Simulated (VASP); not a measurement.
# Shielding tensors and field gradients of PNF2, part 5 of 5

Wanted: the shieldings and field gradients at the nuclei of PNF2. The cell has space group Cmc2_1. The start is a cell from a database of measured crystal structures.

VASP 6.6.1, plane waves and PAW; the level of theory is named at each step.

So far. Step 2 (Ground state): The cell has a gap of 5.99 eV on this mesh and a pressure of +23.5 GPa, which holds the misfit of the given cell and coordinates with this functional, and any error of cutoff, mesh and data sets. Forces of up to 5.0 eV/Å remain in these settings, which points to faulty coordinates in the entry.

## 4. Another functional, PAW release PBE 64 (continued)

Level of this step: chemical shifts by linear response (GIPAW), PBEsol; plane waves and PAW (P, F, N) (VASP).

Parts of OUTCAR (step 4):

```text
 Found     39 irreducible k-points:

   NELECT =      48.0000    total number of electrons

  Total       18.8727490     16.8768280     20.7066641      0.0000000      0.0000000      0.0000000
  in kB      266.1567106    238.0088360    292.0198642      0.0000000      0.0000000      0.0000000
  external PRESSURE =     265.3951369 kB  Pullay stress =       0.0000000 kB

 POSITION                                       TOTAL-FORCE (eV/Angst)
 -----------------------------------------------------------------------------------
      4.34500     -1.99598      2.43000         0.000000     -2.017709     -1.559774
      4.34500      1.99598      0.00000         0.000000      2.017709     -1.559774
      5.43125     -1.08138      2.09952         4.334098      2.950638     -1.090813
      3.25875      1.08138      4.52952        -4.334098     -2.950638     -1.090813
      3.25875     -1.08138      2.09952        -4.334098      2.950638     -1.090813
      5.43125      1.08138      4.52952         4.334098     -2.950638     -1.090813
      4.34500      2.23270      1.44342         0.000000     -0.703294      3.741401
      4.34500     -2.23270      3.87342         0.000000      0.703294      3.741401
 -----------------------------------------------------------------------------------
    total drift:                               -0.000001     -0.000000     -0.000956

 Electric field gradients after diagonalization (V/A^2)
 (convention: |V_zz| > |V_xx| > |V_yy|)
----------------------------------------------------------------------
 ion       V_xx      V_yy      V_zz     asymmetry (V_yy - V_xx)/ V_zz
----------------------------------------------------------------------
   1      70.945    18.511   -89.456       0.586
   2      70.945    18.511   -89.456       0.586
   3     -68.234   -64.602   132.836       0.027
   4     -68.234   -64.602   132.836       0.027
   5     -68.234   -64.602   132.836       0.027
   6     -68.234   -64.602   132.836       0.027
   7     -22.309   -19.147    41.456       0.076
   8     -22.309   -19.147    41.456       0.076
----------------------------------------------------------------------

  ORBITAL MAGNETIC SUSCEPTIBILITY, excluding core contribution
 -------------------------------------------------------------
  Approximate magnetic susceptibility, pGv (10^-6 cm^3/mole)
     1        -50.625060          0.000000          0.000000
     2          0.000000        -51.041544          0.000000
     3          0.000000          0.000000        -52.722071
 -------------------------------------------------------------
  Approximate magnetic susceptibility, vGv (10^-6 cm^3/mole)
     1        -46.453844          0.000000          0.000000
     2          0.000000        -47.542176          0.000000
     3          0.000000          0.000000        -50.289061

  BDIR labels direction of applied magnetic field (i.e. B0)
  For BDIR==1, B0 along x-axis, etc.
  Induced field listed along cartesian directions for each BDIR
 ------------------------------------------------------------------------------------------
                 EXCLUDING G=0 CONTRIBUTION              INCLUDING G=0 CONTRIBUTION
 ------------------------------------------------------------------------------------------
  ion  BDIR            X           Y           Z                X           Y           Z
          (   iso_shield        span        skew ) (   iso_shield        span        skew )
 ------------------------------------------------------------------------------------------
    1     1     288.3348      0.0000      0.0000         295.0669      0.0000      0.0000
          2       0.0000    285.8391    -13.0517           0.0000    292.6222    -13.0517
          3       0.0000     44.1454    425.8906           0.0000     44.1454    432.8794
          (     333.3549    143.4616      0.9414 ) (     340.1895    143.6625      0.9423 )

    2     1     288.3348      0.0000      0.0000         295.0669      0.0000      0.0000
          2       0.0000    285.8391     13.0517           0.0000    292.6222     13.0517
          3       0.0000    -44.1454    425.8906           0.0000    -44.1454    432.8794
          (     333.3549    143.4616      0.9414 ) (     340.1895    143.6625      0.9423 )

    3     1     240.7415     42.7912    -16.9312         247.4735     42.7912    -16.9312
          2      56.3758    254.0375    -12.7849          56.3758    260.8205    -12.7849
          3     -21.4681    -20.6890    201.6595         -21.4681    -20.6890    208.6483
          (     232.1461    110.7505      0.8748 ) (     238.9808    110.6353      0.8755 )

    4     1     240.7415     42.7912     16.9312         247.4735     42.7912     16.9312
          2      56.3758    254.0375     12.7849          56.3758    260.8205     12.7849
          3      21.4681     20.6890    201.6595          21.4681     20.6890    208.6483
          (     232.1461    110.7505      0.8748 ) (     238.9808    110.6353      0.8755 )

    5     1     240.7415    -42.7912     16.9312         247.4735    -42.7912     16.9312
          2     -56.3758    254.0375    -12.7849         -56.3758    260.8205    -12.7849
          3      21.4681    -20.6890    201.6595          21.4681    -20.6890    208.6483
          (     232.1461    110.7505      0.8748 ) (     238.9808    110.6353      0.8755 )

    6     1     240.7415    -42.7912    -16.9312         247.4735    -42.7912    -16.9312
          2     -56.3758    254.0375     12.7849         -56.3758    260.8205     12.7849
          3     -21.4681     20.6890    201.6595         -21.4681     20.6890    208.6483
          (     232.1461    110.7505      0.8748 ) (     238.9808    110.6353      0.8755 )

    7     1     161.9650      0.0000      0.0000         168.6971      0.0000      0.0000
          2       0.0000    154.4740      4.3106           0.0000    161.2571      4.3106
          3       0.0000     18.9273    208.1058           0.0000     18.9273    215.0947
          (     174.8483     58.4497      0.6612 ) (     181.6829     58.6386      0.6644 )

    8     1     161.9650      0.0000      0.0000         168.6971      0.0000      0.0000
          2       0.0000    154.4740     -4.3106           0.0000    161.2571     -4.3106
          3       0.0000    -18.9273    208.1058           0.0000    -18.9273    215.0947
          (     174.8483     58.4497      0.6612 ) (     181.6829     58.6386      0.6644 )
 ------------------------------------------------------------------------------------------

[... 10 parts as in an earlier step ...]

[... 1 further part left out ...]
```

The PAW data sets were made with PBE, which is usual practice but a small mismatch for other functionals.

Numbers from this step:

| Quantity | Value |
| --- | --- |
| free energy (TOTEN) | -49.32 eV |
| Fermi energy | -0.1456 eV |
| pressure | 26.54 GPa |
| gap on the k-mesh | 6.288 eV |
| least direct gap on the k-mesh | 6.288 eV |

Valence and core; the G = 0 term is that of a spherical sample. NMR shielding, by row:

| atom | isotropic shielding (ppm) | span (ppm) | skew | isotropic shielding without the G = 0 term (ppm) |
| --- | --- | --- | --- | --- |
| P1 | 340.2 | 143.7 | 0.9423 | 333.4 |
| P2 | 340.2 | 143.7 | 0.9423 | 333.4 |
| F3 | 239 | 110.6 | 0.8755 | 232.1 |
| F4 | 239 | 110.6 | 0.8755 | 232.1 |
| F5 | 239 | 110.6 | 0.8755 | 232.1 |
| F6 | 239 | 110.6 | 0.8755 | 232.1 |
| N7 | 181.7 | 58.64 | 0.6644 | 174.8 |
| N8 | 181.7 | 58.64 | 0.6644 | 174.8 |

Electric field gradients, by row:

| atom | Vxx (V/Å²) | Vyy (V/Å²) | Vzz (V/Å²) | asymmetry |
| --- | --- | --- | --- | --- |
| P1 | 70.94 | 18.51 | -89.46 | 0.586 |
| P2 | 70.94 | 18.51 | -89.46 | 0.586 |
| F3 | -68.23 | -64.6 | 132.8 | 0.027 |
| F4 | -68.23 | -64.6 | 132.8 | 0.027 |
| F5 | -68.23 | -64.6 | 132.8 | 0.027 |
| F6 | -68.23 | -64.6 | 132.8 | 0.027 |
| N7 | -22.31 | -19.15 | 41.46 | 0.076 |
| N8 | -22.31 | -19.15 | 41.46 | 0.076 |

Against the first run the largest change is +19.8 ppm, on P1.

## 5. Summary

This step: chemical shifts by linear response (GIPAW), LDA, PBEsol; plane waves and PAW (VASP 6.6.1).

No new run; the numbers come from the runs before.

Isotropic shieldings. Cost is wall time times ranks on a shared host. Shieldings by setting:

| run | ENCUT (eV) | k mesh | P1 a (ppm) | F3 b (ppm) | N7 a (ppm) | cost (core minutes) |
| --- | --- | --- | --- | --- | --- | --- |
| first run | 560 | 6x6x4 | 320.4 | 230.7 | 174.9 | 38.14 |
| another functional | 560 | 6x6x4 | 340.2 | 239 | 181.7 | 42.54 |

## 6. Summary of results

```
P, isotropic shielding : 320.4 ppm
F, isotropic shielding : 230.7 ppm
N, isotropic shielding : 174.9 ppm
```

In words: At LDA the isotropic shieldings are P 320.4 ppm; F 230.7 ppm; N 174.9 ppm. The widest tensor is that of P1, with a span (largest less smallest principal value) of 149 ppm. The largest field gradient is Vzz = 132 V/Å² at F3. Against the first shielding run, the one with another functional moves the shieldings by at most 20 ppm. Shifts were not obtained, since a shift is the shielding of a reference compound, computed alike, less these values. The G = 0 term is the part set by the sample's shape, taken here for a sphere. No finer mesh was run. The cell has space group Cmc2_1. The given cell is kept, although it stands at +21.8 GPa at LDA and ENCUT = 560 eV, which holds the mismatch of the given cell with this functional and any basis-set error. The atoms weren't relaxed and carry forces of up to 4.7 eV/Å at LDA in the first shielding run, so the numbers belong to the given coordinates, and a relaxation would change them. So large a force or stress means that the entry has faulty coordinates, and the values can't be taken for those of the compound.

Wall times in the study that this comes from, which may hold more runs than are used here (VASP, PNF2, 8 atoms), all on 4 MPI ranks of Intel Xeon 6975P-C (Granite Rapids), shared host:

| run | level | k-mesh | cutoff | wall time |
| --- | --- | --- | --- | --- |
| SCF | LDA | 4×4×4 | 520 eV | 15 s |
| NMR shieldings and field gradients | LDA | 6×6×4 | 560 eV | 9.5 min |
| NMR shieldings and field gradients | PBEsol | 6×6×4 | 560 eV | 11 min |

[Lines on the potential files, build, host, timing and source positions are cut from VASP's logs without a mark.]

[Logs are printed without paths, hosts, clocks, repeated set-up lines and the standing remarks that a program may print on its own settings, such as how far it seeks lower states.]

[Hosts, paths, dates, database ids (printed as entryN), source tags and the programs' standing remarks are cut or masked in the printed files.]
